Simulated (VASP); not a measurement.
# YAlGe (Cmcm) in VASP: single point with r2SCAN

Aim: the single point of YAlGe with r2SCAN.

Program: VASP 6.6.1. These are calculated values, not measurements. Logs are shortened: lines on timing, memory, paths and dates and some standing lists are left out, and cuts for length are marked.

**1. The cell of the first run**

It takes space group Cmcm (No. 63, orthorhombic). Conventional cell: a = 4.103 Å, b = 10.576 Å, c = 5.840 Å, α = 90.00°, β = 90.00°, γ = 90.00°. Y (site symmetry m2m) has 5 Ge at 2.98 to 3.13 Å and 6 Al at 3.22 to 3.59 Å and 4 Y at 3.79 Å within 3.9 Å. Within 3.7 Å of Ge (site symmetry m2m) lie 4 Al at 2.76 Å and 5 Y at 2.98 to 3.13 Å and 2 Ge at 3.68 Å. Within 3.6 Å of Al (site symmetry 2/m) lie 4 Ge at 2.76 Å and 2 Al at 2.92 Å and 6 Y at 3.22 to 3.59 Å.

**2. Single point, r2SCAN**

POSCAR reads:

```
YAlGe
1.0
    4.1031110000      0.0000000000      0.0000000000
    2.0515550000     -5.2879310000      0.0000000000
    0.0000000000      0.0000000000     -5.8396190000
Y Ge Al
2 2 2
Direct
    0.3099000000      0.3802000000      0.7500000000
    0.6901000000      0.6198000000      0.2500000000
    0.6058000000      0.7884000000      0.7500000000
    0.3942000000      0.2116000000      0.2500000000
    0.0000000000      0.0000000000      0.0000000000
    0.0000000000      0.0000000000      0.5000000000
```

INCAR.step1 reads:

```
SYSTEM = YAlGe
PREC = Accurate
ENCUT = 520
ISMEAR = -5
SIGMA = 0.1
LREAL = .False.
LASPH = .True.
NELM = 80
NBANDS = 37
GGA = PE
ALGO = Normal
EDIFF = 1E-4
LWAVE = .True.
LCHARG = .False.
```

INCAR.step2 reads:

```
SYSTEM = YAlGe
PREC = Accurate
ENCUT = 520
EDIFF = 1E-7
ISMEAR = -5
SIGMA = 0.1
LREAL = .False.
LASPH = .True.
NELM = 80
ALGO = Normal
ISIF = 2
LWAVE = .False.
LCHARG = .False.
METAGGA = R2SCAN
LMIXTAU = .True.
NBANDS = 37
ISTART = 1
```

KPOINTS reads:

```
regular mesh
0
Gamma
  7 7 5
  0 0 0
```

Potentials or basis: VASP PAW PBE potentials, release 64 (Y_sv, Ge_d, Al).

The run is started by

```sh
cat potpaw_PBE.64/Y_sv/POTCAR potpaw_PBE.64/Ge_d/POTCAR potpaw_PBE.64/Al/POTCAR > POTCAR
cp INCAR.step1 INCAR
mpirun -np 1 vasp_std > vasp.out
cp INCAR.step2 INCAR
mpirun -np 1 vasp_std > vasp.out
```

OUTCAR:

```text
SYSTEM = YAlGe
   PREC = Accurate
   ENCUT = 520
   EDIFF = 1E-7
   ISMEAR = -5
   LREAL = .False.
   LASPH = .True.
   NELM = 80
   ISIF = 2
   METAGGA = R2SCAN
   ISTART = 1

 ion  position               nearest neighbor table
   1  0.310  0.380  0.750-   3 2.98   3 2.98   4 3.05   4 3.05   3 3.13   6 3.22   5 3.22   6 3.22
                             5 3.22   6 3.59   5 3.59   2 3.79   2 3.79   2 3.79   2 3.79
   2  0.690  0.620  0.250-   4 2.98   4 2.98   3 3.05   3 3.05   4 3.13   6 3.22   5 3.22   5 3.22
                             6 3.22   5 3.59   6 3.59   1 3.79   1 3.79   1 3.79   1 3.79
   3  0.606  0.788  0.750-   5 2.76   6 2.76   5 2.76   6 2.76   1 2.98   1 2.98   2 3.05   2 3.05
                             1 3.13
   4  0.394  0.212  0.250-   5 2.76   6 2.76   5 2.76   6 2.76   2 2.98   2 2.98   1 3.05   1 3.05
                             2 3.13
   5  0.000  0.000  0.000-   3 2.76   4 2.76   3 2.76   4 2.76   6 2.92   6 2.92   2 3.22   1 3.22
                             1 3.22   2 3.22   2 3.59   1 3.59
   6  0.000  0.000  0.500-   3 2.76   4 2.76   3 2.76   4 2.76   5 2.92   5 2.92   2 3.22   1 3.22
                             1 3.22   2 3.22   2 3.59   1 3.59

  LATTYP: Found a base centered orthorhombic cell.
 ALAT       =     4.1031110000
 B/A-ratio  =     2.5775227626
 C/A-ratio  =     1.4232174075

  Lattice vectors:

 A1 = (   2.0515560000,   5.2879310000,   0.0000000000)
 A2 = (   2.0515550000,  -5.2879310000,   0.0000000000)
 A3 = (   0.0000000000,   0.0000000000,  -5.8396190000)

Analysis of symmetry for initial positions (statically):
=====================================================================
 Subroutine PRICEL returns:
 Original cell was already a primitive cell.

 Routine SETGRP: Setting up the symmetry group for a
 base centered orthorhombic supercell.

 Subroutine GETGRP returns: Found  8 space group operations
 (whereof  4 operations were pure point group operations)
 out of a pool of  8 trial point group operations.

The static configuration has the point symmetry C_2h.
 The point group associated with its full space group is D_2h.

Analysis of symmetry for dynamics (positions and initial velocities):
=====================================================================
 Subroutine PRICEL returns:
 Original cell was already a primitive cell.

 Routine SETGRP: Setting up the symmetry group for a
 base centered orthorhombic supercell.

 Subroutine GETGRP returns: Found  8 space group operations
 (whereof  4 operations were pure point group operations)
 out of a pool of  8 trial point group operations.

The dynamic configuration has the point symmetry C_2h.
 The point group associated with its full space group is D_2h.

 Subroutine INISYM returns: Found  8 space group operations
 (whereof  4 operations are pure point group operations),
 and found     1 'primitive' translations

----------------------------------------------------------------------------------------

                                     Primitive cell

  volume of cell :     126.7020

  direct lattice vectors                    reciprocal lattice vectors
     4.103111000  0.000000000  0.000000000     0.243717511  0.094554917  0.000000000
     2.051555000 -5.287931000  0.000000000     0.000000000 -0.189109881  0.000000000
     0.000000000  0.000000000 -5.839619000     0.000000000  0.000000000 -0.171244049

  length of vectors
     4.103111000  5.671956645  5.839619000     0.261417018  0.189109881  0.171244049

  position of ions in fractional coordinates (direct lattice)
     0.309900000  0.380200000  0.750000000
     0.690100000  0.619800000  0.250000000
     0.605800000  0.788400000  0.750000000
     0.394200000  0.211600000  0.250000000
     0.000000000  0.000000000  0.000000000
     0.000000000  0.000000000  0.500000000

  ion indices of the primitive-cell ions
   primitive index   ion index
                 1           1
                 2           2
                 3           3
                 4           4
                 5           5
                 6           6

----------------------------------------------------------------------------------------

 KPOINTS: regular mesh

Automatic generation of k-mesh.
 Grid dimensions read from file:
 generate k-points for:    7    7    5

 Generating k-lattice:

  Cartesian coordinates                     Fractional coordinates (reciprocal lattice)
     0.034816787  0.013507845  0.000000000     0.142857143  0.000000000  0.000000000
     0.000000000 -0.027015697  0.000000000     0.000000000  0.142857143  0.000000000
     0.000000000  0.000000000 -0.034248810     0.000000000  0.000000000  0.200000000

  Length of vectors
     0.037345288  0.027015697  0.034248810

  Shift w.r.t. Gamma in fractional coordinates (k-lattice)
     0.000000000  0.000000000  0.000000000

 TETIRR: Found    574 inequivalent tetrahedra from     1470

 Subroutine IBZKPT returns following result:
 ===========================================

 Found     48 irreducible k-points:

 Following reciprocal coordinates:
            Coordinates               Weight
  0.000000  0.000000  0.000000      1.000000
  0.142857  0.000000  0.000000      4.000000
  0.285714  0.000000  0.000000      4.000000
  0.428571  0.000000  0.000000      4.000000
  0.000000  0.142857  0.000000      2.000000
  0.285714  0.142857  0.000000      2.000000
[... 16 lines left out ...]
  0.428571  0.142857  0.200000      8.000000
 -0.428571  0.142857  0.200000      8.000000
 [... further k-points ...]
   k-points           NKPTS =     48   k-points in BZ     NKDIM =     48   number of bands    NBANDS=     37
   number of dos      NEDOS =    301   number of ions     NIONS =      6
   total plane-waves  NPLWV =  64512
   dimension x,y,z NGX =    32 NGY =   42 NGZ =   48
   dimension x,y,z NGXF=    64 NGYF=   84 NGZF=   96
   ions per type =               2   2   2
   NGX,Y,Z   is equivalent  to a cutoff of  12.97, 12.31, 13.66 a.u.
   NGXF,Y,Z  is equivalent  to a cutoff of  25.93, 24.62, 27.33 a.u.
 SYSTEM =  YAlGe
   PREC   = accura    normal or accurate (medium, high low for compatibility)
   ISTART =      1    job   : 0-new  1-cont  2-samecut
   ICHARG =      0    charge: 1-file 2-atom 10-const
   ISPIN  =      1    spin polarized calculation?
   LNONCOLLINEAR =      F non collinear calculations
   LSORBIT =      F    spin-orbit coupling
   LASPH  =      T    aspherical Exc in radial PAW
   ENCUT  =  520.0 eV  38.22 Ry    6.18 a.u.   7.63 10.55 10.86*2*pi/ulx,y,z
   NELM   =     80;   NELMIN=  2; NELMDL=  0     # of ELM steps
   EDIFF  = 0.1E-06   stopping-criterion for ELM
   LREAL  =      F    real-space projection
   EDIFFG = 0.1E-05   stopping-criterion for IOM
   NSW    =      0    number of steps for IOM
   IBRION =     -1    ionic relax: 0-MD 1-quasi-New 2-CG
   NFREE  =      0    steps in history (QN), initial steepest desc. (CG)
   ISIF   =      2    stress and relaxation
   ISYM   =      2    0-nonsym 1-usesym 2-fastsym
   POTIM  = 0.5000    time-step for ionic-motion
   TEBEG  =    0.0;   TEEND  =   0.0 temperature during run
   PSTRESS=    0.0 pullay stress
   NELECT =      56.0000    total number of electrons
   NUPDOWN=      -1.0000    fix difference up-down
   EMIN   =  10.00;   EMAX   =-10.00  energy-range for DOS
   EFERMI =   0.00;   METHOD = LEGACY
   ISMEAR =    -5;   SIGMA  =   0.10  broadening in eV -4-tet -1-fermi 0-gaus
   EFERMI_NEDOS =   21; number of points for ismear=-14 and -15
   IALGO  =     38    algorithm
   IMIX   =      4    mixing-type and parameters
     AMIX     =   0.40;   BMIX     =  1.00
     AMIX_MAG =   1.60;   BMIX_MAG =  1.00
  volume/ion in A,a.u.               =      21.12       142.50
  Fermi-wavevector in a.u.,A,eV,Ry     =   1.247028  2.356542 21.158143  1.555080
  Thomas-Fermi vector in A             =   2.381179
   LORBIT       =      0    0 simple, 1 ext, 2 COOP (PROOUT), +10 PAW based schemes
   METAGGA = R2SCAN    functional components
   LHFCALC =     F    Hartree Fock is set to
   AEXX    =    0.0000 exact exchange contribution
   IVDW    =     0    specifies the selected vdW correction
   LEPSILON=     F    determine dielectric tensor
   LRPA    =     F    only Hartree local field effects (RPA)
 non-spin polarized calculation
 Fermi weights with tetrahedron method with Bloechl corrections
  energy-cutoff  :      520.00
  volume of cell :      126.70
 maximum number of plane-waves:      3434
   NGX = 15   NGY = 21   NGZ = 21

 number of electron      56.0000017 magnetization

 Free energy of the ion-electron system (eV)
  ---------------------------------------------------
  ext. energy  EPLUGINS =         0.00000000
  ---------------------------------------------------
  free energy    TOTEN  =       -86.11008371 eV

  energy without entropy =      -86.11008371  energy(sigma->0) =      -86.11008371

 E-fermi :   5.7500     XC(G=0): -11.2057

 val. band max:        5.8855128609   @ k =  -0.1429   0.4286   0.4000
 cond. band min:       5.6745831767   @ k =  -0.1429   0.2857   0.0000
 fundamental gap:     -0.2109296842
 Fermi energy:         5.7500108911

 k-point     1 :       0.0000    0.0000    0.0000
  band No.  band energies     occupation
      1     -38.4013      2.00000
      2     -38.3771      2.00000
      3     -19.0502      2.00000
      4     -19.0396      2.00000
      5     -19.0381      2.00000
      6     -19.0374      2.00000
[... 29 lines left out ...]
     36       9.8895      0.00000
     37       9.9539      0.00000

 k-point     2 :       0.1429    0.0000    0.0000
  band No.  band energies     occupation
      1     -38.3993      2.00000
      2     -38.3775      2.00000
      3     -19.0488      2.00000
      4     -19.0410      2.00000
      5     -19.0372      2.00000
      6     -19.0361      2.00000
[... 29 lines left out ...]
     36       9.9413      0.00000
     37      10.3593      0.00000
[... 838 lines left out ...]
     36      10.0884      0.00000
     37      10.3402      0.00000

 k-point    24 :      -0.4286    0.1429    0.2000
  band No.  band energies     occupation
      1     -38.3871      2.00000
      2     -38.3830      2.00000
      3     -19.0427      2.00000
      4     -19.0422      2.00000
      5     -19.0367      2.00000
      6     -19.0343      2.00000
[... 29 lines left out ...]
     36       9.9641      0.00000
     37      10.3054      0.00000

 [... further k-points ...]

------------------------ aborting loop because EDIFF is reached ----------------------------------------

  FORCE on cell =-STRESS in cart. coord.  units (eV):
  Direction    XX          YY          ZZ          XY          YZ          ZX
  --------------------------------------------------------------------------------------
  -------------------------------------------------------------------------------------
  Total       -2.6692688     -2.3057152     -3.1270432     -0.0000002      0.0000000      0.0000000
  in kB      -33.7535409    -29.1563191    -39.5422070     -0.0000028      0.0000000      0.0000000
  external PRESSURE =     -34.1506890 kB  Pullay stress =       0.0000000 kB

 VOLUME and BASIS-vectors are now :
 -----------------------------------------------------------------------------
  energy-cutoff  :      520.00
  volume of cell :      126.70
      direct lattice vectors                 reciprocal lattice vectors
     4.103111000  0.000000000  0.000000000     0.243717511  0.094554917  0.000000000
     2.051555000 -5.287931000  0.000000000     0.000000000 -0.189109881  0.000000000
     0.000000000  0.000000000 -5.839619000     0.000000000  0.000000000 -0.171244049

 POSITION                                       TOTAL-FORCE (eV/Angst)
 -----------------------------------------------------------------------------------
      2.05156     -2.01047     -4.37971         0.000000      0.086293      0.000000
      4.10311     -3.27746     -1.45990        -0.000000     -0.086293     -0.000000
      4.10311     -4.16900     -4.37971        -0.000000     -0.019659     -0.000000
      2.05156     -1.11893     -1.45990         0.000000      0.019659      0.000000
      0.00000      0.00000      0.00000        -0.000000      0.000000     -0.000000
      0.00000      0.00000     -2.91981         0.000000      0.000000     -0.000000
 -----------------------------------------------------------------------------------
    total drift:                                0.000000     -0.000000     -0.000000

  FREE ENERGIE OF THE ION-ELECTRON SYSTEM (eV)
  ---------------------------------------------------
  free  energy   TOTEN  =       -86.1100837146 eV

  energy  without entropy=      -86.1100837146  energy(sigma->0) =      -86.11008371
```

Wall time 8.9 min (1 thread of AMD EPYC 9R45 (Zen 5), shared host); peak memory 0.38 GiB.

What came out:

```yaml
Free_energy: -86.1101 eV
Pressure: -3.4 GPa
Largest_force: 0.086 eV/Å
Band_gap_on_the_k_mesh: zero (bands 28 and 29 overlap by 1.48 eV)
```

Forces on the atoms (eV/Å):
```
Y    0.000  0.086  0.000
Y    0.000 -0.086  0.000
Ge   0.000 -0.020  0.000
Ge   0.000  0.020  0.000
Al   0.000  0.000  0.000
Al   0.000  0.000  0.000
```

Caveat: the cell stands under tension; the PAW data sets were made with another functional, which shifts forces and pressure a little; tetrahedron occupations give inexact forces and stress in metals.
